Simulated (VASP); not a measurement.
# C28N3 (a cell with a defect) in VASP: single point with HSE06

Aim: the single point of C28N3 (a cell with a defect) with HSE06.

Program: VASP 6.6.1. These are calculated values, not measurements. Logs are shortened: lines on timing, memory, paths and dates and some standing lists are left out, and cuts for length are marked.

**1. The cell of the first run**

The cell holds a defect, 31 atoms: a = 6.186 Å, b = 6.186 Å, c = 6.186 Å, α = 109.47°, β = 109.47°, γ = 109.47°.

**2. Single point, HSE06, collinear spin**

Contents of POSCAR:

```
C28N3
1.0
   -3.5715817600      3.5715817600      3.5715817600
    3.5715817600     -3.5715817600      3.5715817600
    3.5715817600      3.5715817600     -3.5715817600
C N
28 3
Direct
    0.0002239480     -0.0002218660      0.5004451910
    0.0041399920      0.2588074150      0.2588469550
    0.0002254970      0.5004043550     -0.0001789710
   -0.0025175250      0.7513316200      0.7513710370
    0.2592519420      0.0036956440      0.2588474890
    0.2592530910      0.2588079830      0.0037359770
    0.2442444910      0.4994661670      0.7420159230
    0.2442494610      0.7419771480      0.4995092510
    0.5008496110     -0.0002222170     -0.0001804660
    0.4999136200      0.2438061400      0.7420155560
    0.4999153620      0.7419757850      0.2438430370
    0.7517737850     -0.0029610900      0.7513692580
    0.7424200720      0.2438053190      0.4995060460
    0.7424205570      0.4994679850      0.2438412980
    0.7517758530      0.7513315130     -0.0029247390
    0.0076827630      0.0072384590      0.2583855860
    0.0076831750      0.2583432070      0.0072775090
   -0.0048865770      0.4988987600      0.7502352010
   -0.0048862640      0.7501918450      0.4989357280
    0.2587888000      0.0072364060      0.0072758570
    0.2506676330      0.2502252270      0.7431965000
    0.2506690220      0.7431563650      0.2502626920
    0.4993412280     -0.0053292100      0.7502360890
    0.4993407870      0.7501907510     -0.0052929450
    0.7506395390     -0.0053285860      0.4989366530
    0.7436018290      0.2502259160      0.2502620790
    0.7506396040      0.4988993300     -0.0052903430
    0.7781564670      0.7777144550      0.7777489230
    0.2311591850      0.5019517700      0.5019929800
    0.5023938090      0.2307083270      0.5019889480
    0.5023975240      0.5019521100      0.2307571860
```

Contents of INCAR.step1:

```
  PREC = Accurate
  ENCUT = 520
  EDIFF = 1E-5
  ISMEAR = -1
  SIGMA = 0.01
  LREAL = Auto
  LASPH = T
  NELM = 150
  ALGO = Normal
  ISIF = 2
  LWAVE = T
  LCHARG = F
  ISPIN = 2
  MAGMOM = 0.01 0 0.01 0.01 0 0 0 0 0.01 0 0 0.01 0 0 0.01 0.01 0.01 0.02 0.02 0.01 0.02 0.02 0.02 0.02 0.02 0.02 0.02 0.02 0.12 0.12 0.12
  LORBIT = 11
  NUPDOWN = 1.0
  GGA = PE
  NBANDS = 88
  LUSENCCL = F
```

Contents of INCAR.step2:

```
  PREC = Accurate
  ENCUT = 520
  EDIFF = 1E-6
  ISMEAR = -1
  SIGMA = 0.01
  LREAL = Auto
  LASPH = T
  NELM = 150
  ALGO = Normal
  ISIF = 2
  LWAVE = F
  LCHARG = F
  ISPIN = 2
  MAGMOM = 0.01 0 0.01 0.01 0 0 0 0 0.01 0 0 0.01 0 0 0.01 0.01 0.01 0.02 0.02 0.01 0.02 0.02 0.02 0.02 0.02 0.02 0.02 0.02 0.12 0.12 0.12
  LORBIT = 11
  NUPDOWN = 1.0
  GGA = PE
  LHFCALC = T
  HFSCREEN = 0.2079
  PRECFOCK = Fast
  ISTART = 1
  NBANDS = 88
  LUSENCCL = F
```

Contents of KPOINTS:

```
regular mesh
0
Gamma
  1 1 1
```

Potentials or basis: VASP PAW PBE potentials, release 64 (C, N).

The run is started by

```bash
$ cat potpaw_PBE.64/C/POTCAR potpaw_PBE.64/N/POTCAR > POTCAR
$ cp INCAR.step1 INCAR
$ mpirun -np 1 vasp_gam > vasp.out
$ cp INCAR.step2 INCAR
$ mpirun -np 1 vasp_gam > vasp.out
```

OUTCAR:

```text
PREC = Accurate
   ENCUT = 520
   EDIFF = 1E-6
   ISMEAR = -1
   LREAL = Auto
   LASPH = T
   NELM = 150
   ISIF = 2
   ISPIN = 2
   LORBIT = 11
   NUPDOWN = 1.0
   GGA = PE
   LHFCALC = T
   HFSCREEN = 0.2079
   PRECFOCK = Fast
   ISTART = 1

 ion  position               nearest neighbor table
   1  0.000  1.000  0.500-  16 1.53  25 1.53  19 1.53  21 1.53
   2  0.004  0.259  0.259-  29 1.47  17 1.56  16 1.56  26 1.58
   3  0.000  0.500  1.000-  17 1.53  18 1.53  27 1.53  22 1.53
   4  0.997  0.751  0.751-  28 1.47  18 1.55  19 1.55  20 1.59
   5  0.259  0.004  0.259-  30 1.47  16 1.56  20 1.56  22 1.58
   6  0.259  0.259  0.004-  31 1.47  17 1.56  20 1.56  21 1.58
[... 19 lines left out ...]
  26  0.744  0.250  0.250-   9 1.53  14 1.56  13 1.56   2 1.58
  27  0.751  0.499  0.995-   3 1.53  15 1.55  14 1.56  10 1.56
  28  0.778  0.778  0.778-  12 1.47   4 1.47  15 1.47
  29  0.231  0.502  0.502-   7 1.47   8 1.47   2 1.47
  30  0.502  0.231  0.502-  10 1.47  13 1.47   5 1.47
  31  0.502  0.502  0.231-  11 1.47  14 1.47   6 1.47

  LATTYP: Found a body centered cubic cell.
 ALAT       =     7.1431635200

  Lattice vectors:

 A1 = (  -3.5715817600,   3.5715817600,   3.5715817600)
 A2 = (   3.5715817600,  -3.5715817600,   3.5715817600)
 A3 = (   3.5715817600,   3.5715817600,  -3.5715817600)

Analysis of symmetry for initial positions (statically):
=====================================================================
 Subroutine PRICEL returns:
 Original cell was already a primitive cell.

 Routine SETGRP: Setting up the symmetry group for a
 body centered cubic supercell.

 Subroutine GETGRP returns: Found  2 space group operations
 (whereof  1 operations were pure point group operations)
 out of a pool of 48 trial point group operations.

The static configuration has the point symmetry C_1 .
 The point group associated with its full space group is C_1h.

Analysis of symmetry for dynamics (positions and initial velocities):
=====================================================================
 Subroutine PRICEL returns:
 Original cell was already a primitive cell.

 Routine SETGRP: Setting up the symmetry group for a
 body centered cubic supercell.

 Subroutine GETGRP returns: Found  2 space group operations
 (whereof  1 operations were pure point group operations)
 out of a pool of 48 trial point group operations.

The dynamic configuration has the point symmetry C_1 .
 The point group associated with its full space group is C_1h.

Analysis of structural, dynamic, and magnetic symmetry:
=====================================================================
 Subroutine PRICEL returns:
 Original cell was already a primitive cell.

 Routine SETGRP: Setting up the symmetry group for a
 body centered cubic supercell.

 Subroutine GETGRP returns: Found  2 space group operations
 (whereof  1 operations were pure point group operations)
 out of a pool of 48 trial point group operations.

The overall configuration has the point symmetry C_1 .
 The point group associated with its full space group is C_1h.

 Subroutine INISYM returns: Found  2 space group operations
 (whereof  1 operations are pure point group operations),
 and found     1 'primitive' translations

----------------------------------------------------------------------------------------

                                     Primitive cell

  volume of cell :     182.2392

  direct lattice vectors                    reciprocal lattice vectors
    -3.571581760  3.571581760  3.571581760     0.000000000  0.139993995  0.139993995
     3.571581760 -3.571581760  3.571581760     0.139993995  0.000000000  0.139993995
     3.571581760  3.571581760 -3.571581760     0.139993995  0.139993995  0.000000000

  length of vectors
     6.186161072  6.186161072  6.186161072     0.197981407  0.197981407  0.197981407

  position of ions in fractional coordinates (direct lattice)
     0.000223948  0.999778134  0.500445191
[... 101 lines left out ...]
   NGXF,Y,Z  is equivalent  to a cutoff of  25.80, 25.80, 25.80 a.u.
 SYSTEM =  unknown system
   PREC   = accura    normal or accurate (medium, high low for compatibility)
   ISTART =      1    job   : 0-new  1-cont  2-samecut
   ICHARG =      0    charge: 1-file 2-atom 10-const
   ISPIN  =      2    spin polarized calculation?
   LNONCOLLINEAR =      F non collinear calculations
   LSORBIT =      F    spin-orbit coupling
   LASPH  =      T    aspherical Exc in radial PAW
   ENCUT  =  520.0 eV  38.22 Ry    6.18 a.u.  11.50 11.50 11.50*2*pi/ulx,y,z
   NELM   =    150;   NELMIN=  2; NELMDL=  0     # of ELM steps
   EDIFF  = 0.1E-05   stopping-criterion for ELM
   LREAL  =      T    real-space projection
   EDIFFG = 0.1E-04   stopping-criterion for IOM
   NSW    =      0    number of steps for IOM
   IBRION =     -1    ionic relax: 0-MD 1-quasi-New 2-CG
   NFREE  =      0    steps in history (QN), initial steepest desc. (CG)
   ISIF   =      2    stress and relaxation
   ISYM   =      3    0-nonsym 1-usesym 2-fastsym
   POTIM  = 0.5000    time-step for ionic-motion
   TEBEG  =    0.0;   TEEND  =   0.0 temperature during run
   PSTRESS=    0.0 pullay stress
   NELECT =     127.0000    total number of electrons
   NUPDOWN=       1.0000    fix difference up-down
   EMIN   =  10.00;   EMAX   =-10.00  energy-range for DOS
   EFERMI =   0.00;   METHOD = LEGACY
   ISMEAR =    -1;   SIGMA  =   0.01  broadening in eV -4-tet -1-fermi 0-gaus
   EFERMI_NEDOS =   21; number of points for ismear=-14 and -15
   IALGO  =     38    algorithm
   IMIX   =      1    mixing-type and parameters
     AMIX     =   0.40;   BMIX     =  1.00
     AMIX_MAG =   1.60;   BMIX_MAG =  1.00
  volume/ion in A,a.u.               =       5.88        39.67
  Fermi-wavevector in a.u.,A,eV,Ry     =   1.451428  2.742801 28.662619  2.106643
  Thomas-Fermi vector in A             =   2.568926
   LORBIT       =     11    0 simple, 1 ext, 2 COOP (PROOUT), +10 PAW based schemes
   GGA     = PE    functional components
   LHFCALC =     T    Hartree Fock is set to
   PRECFOCK=fast      Normal, Fast or Accurate (Low or Medium for compatibility)
   ENCUT4O =  -1.0   cutoff for four orbital integrals eV
   NKREDX  =     1    reduce k-point grid by
   NKREDY  =     1    reduce k-point grid by
   NKREDZ  =     1    reduce k-point grid by
   AEXX    =    0.2500 exact exchange contribution
   HFSCREEN=    0.2079 screening length (either q_TF or 0.3 A-1)
   HFSCREENC=   0.2079 screening length for correlation (either q_TF or 0.3 A-1)
   ENCUTFOCK=  -1.0 apply spherical cutoff to Coloumb kernel
   IVDW    =     0    specifies the selected vdW correction
   LEPSILON=     F    determine dielectric tensor
   LRPA    =     F    only Hartree local field effects (RPA)
 spin polarized calculation
  energy-cutoff  :      520.00
  volume of cell :      182.24
 maximum number of plane-waves:      2461
 NGX is ok and might be reduce to    48
  NGX = 24; NGY = 24; NGZ = 24

 number of electron     127.0000006 magnetization       1.0000000

 Free energy of the ion-electron system (eV)
  ---------------------------------------------------
  ext. energy  EPLUGINS =         0.00000000
  ---------------------------------------------------
  free energy    TOTEN  =      -318.92340908 eV

  energy without entropy =     -318.92340908  energy(sigma->0) =     -318.92340908

 E-fermi :   9.0982     XC(G=0): -10.6408

 val. band max:        9.5476589800   @ k =   0.0000   0.0000   0.0000
 cond. band min:      12.6009078136   @ k =   0.0000   0.0000   0.0000
 fundamental gap:      3.0532488336
 Fermi energy:         9.8714852863

 spin component 1

 k-point     1 :       0.0000    0.0000    0.0000
  band No.  band energies     occupation
      1     -15.4504      1.00000
      2     -12.8016      1.00000
      3     -12.8015      1.00000
      4     -11.2686      1.00000
      5     -10.3662      1.00000
      6     -10.3662      1.00000
[... 67 lines left out ...]
     74      17.4553      0.00000
     75      17.4553      0.00000
 Fermi energy:         9.0981902431

 spin component 2

 k-point     1 :       0.0000    0.0000    0.0000
  band No.  band energies     occupation
      1     -15.4127      1.00000
      2     -12.7638      1.00000
      3     -12.7637      1.00000
      4     -11.1108      1.00000
      5     -10.3406      1.00000
      6     -10.3405      1.00000
[... 67 lines left out ...]
     74      17.4938      0.00000
     75      17.4938      0.00000
 [bands above 75 left out]

------------------------ aborting loop because EDIFF is reached ----------------------------------------

  FORCE on cell =-STRESS in cart. coord.  units (eV):
  Direction    XX          YY          ZZ          XY          YZ          ZX
  --------------------------------------------------------------------------------------
  -------------------------------------------------------------------------------------
  Total      -10.6647964    -10.6654323    -10.6647964     -3.3268035     -3.3268510     -3.3220517
  in kB      -93.7608148    -93.7664054    -93.7608148    -29.2479846    -29.2484026    -29.2062088
  external PRESSURE =     -93.7626783 kB  Pullay stress =       0.0000000 kB

 VOLUME and BASIS-vectors are now :
 -----------------------------------------------------------------------------
  energy-cutoff  :      520.00
  volume of cell :      182.24
      direct lattice vectors                 reciprocal lattice vectors
    -3.571581760  3.571581760  3.571581760     0.000000000  0.139993995  0.139993995
     3.571581760 -3.571581760  3.571581760     0.139993995  0.000000000  0.139993995
     3.571581760  3.571581760 -3.571581760     0.139993995  0.139993995  0.000000000

 POSITION                                       TOTAL-FORCE (eV/Angst)
 -----------------------------------------------------------------------------------
      5.35737     -1.78261      1.78421         0.015757      0.019069      0.027219
      1.83406      0.01493      0.01465         0.091704      0.006072      0.006870
      5.35737      1.78451     -1.78290         0.017442      0.027778      0.017442
      1.80444      3.56273      3.56245        -0.053984      0.132863      0.131742
      0.01175      1.83724      0.01464         0.005689      0.091945      0.005689
      0.01175      0.01493      1.83695         0.006870      0.006072      0.091704
[... 23 lines left out ...]
      0.82255      2.76324      0.82544        -0.122153      0.087610     -0.122153
      0.82258      0.82576      2.76295        -0.122725     -0.122979      0.087739
 -----------------------------------------------------------------------------------
    total drift:                               -0.012010     -0.004778     -0.012415

  FREE ENERGIE OF THE ION-ELECTRON SYSTEM (eV)
  ---------------------------------------------------
  free  energy   TOTEN  =      -318.9234090828 eV

  energy  without entropy=     -318.9234090828  energy(sigma->0) =     -318.92340908

 total charge

# of ion       s       p       d       tot
------------------------------------------
    1        0.834   1.771   0.000   2.606
    2        0.819   1.688   0.000   2.506
    3        0.834   1.771   0.000   2.606
    4        0.827   1.744   0.000   2.571
    5        0.819   1.688   0.000   2.506
    6        0.819   1.688   0.000   2.506
[... 23 lines left out ...]
   30        1.202   2.727   0.000   3.929
   31        1.202   2.727   0.000   3.929
--------------------------------------------------
tot         26.724  56.646   0.000  83.370

 magnetization (x)

# of ion       s       p       d       tot
------------------------------------------
    1       -0.000   0.001   0.000   0.001
    2       -0.001  -0.001   0.000  -0.002
    3       -0.000   0.001   0.000   0.001
    4       -0.004  -0.018   0.000  -0.021
    5       -0.001  -0.001   0.000  -0.002
    6       -0.001  -0.001   0.000  -0.002
[... 23 lines left out ...]
   30        0.002   0.028   0.000   0.030
   31        0.002   0.028   0.000   0.030
--------------------------------------------------
tot          0.056   0.601   0.000   0.658
```

Run time: 3.7 min. Hardware: 1 × NVIDIA H100 80GB with 1 thread of AMD EPYC 7R13 (Zen 3), shared host; peak memory 1.3 GiB.

Results:

| Item | Value |
| --- | --- |
| Free energy | -318.9234 eV |
| Pressure | -9.4 GPa |
| Largest force | 0.195 eV/Å |
| Net moment | 1.00 μB per cell |
| Site moments | C +0.00, -0.00, -0.02, +0.04, +0.01, +0.44 (each value once); N +0.03 μB |
| Valence electrons inside the program's atomic spheres | C 2.61, 2.51, 2.57, 2.52, 2.55, 2.56 (each value once); N 3.93 |

Forces in eV/Å, atoms in the order of the input:
```
C    0.016  0.019  0.027
C    0.092  0.006  0.007
C    0.017  0.028  0.017
C   -0.054  0.133  0.132
C    0.006  0.092  0.006
C    0.007  0.006  0.092
C    0.009 -0.033  0.025
C    0.008  0.024 -0.032
C    0.027  0.019  0.016
C   -0.031  0.009  0.025
C   -0.032  0.024  0.008
C    0.132 -0.052  0.132
C    0.025  0.009 -0.031
C    0.025 -0.033  0.009
C    0.132  0.133 -0.054
C   -0.069 -0.068 -0.029
C   -0.067 -0.030 -0.067
C   -0.037 -0.004  0.000
C   -0.037 -0.001 -0.003
C   -0.029 -0.068 -0.069
C    0.025  0.027 -0.066
C    0.028 -0.066  0.028
C   -0.003 -0.040  0.001
C   -0.003 -0.001 -0.037
C    0.001 -0.040 -0.003
C   -0.066  0.027  0.025
C    0.000 -0.004 -0.037
C    0.036  0.040  0.036
N    0.088 -0.123 -0.123
N   -0.122  0.088 -0.122
N   -0.123 -0.123  0.088
```

Stress tensor (GPa, compression positive):
```
-9.38 -2.92 -2.92
-2.92 -9.38 -2.92
-2.92 -2.92 -9.38
```

Caveat: the k points lie up to 1.24 Å⁻¹ apart; the PAW data sets were made with another functional, which shifts forces and pressure a little; the total moment is fixed, so each spin has its own Fermi level.
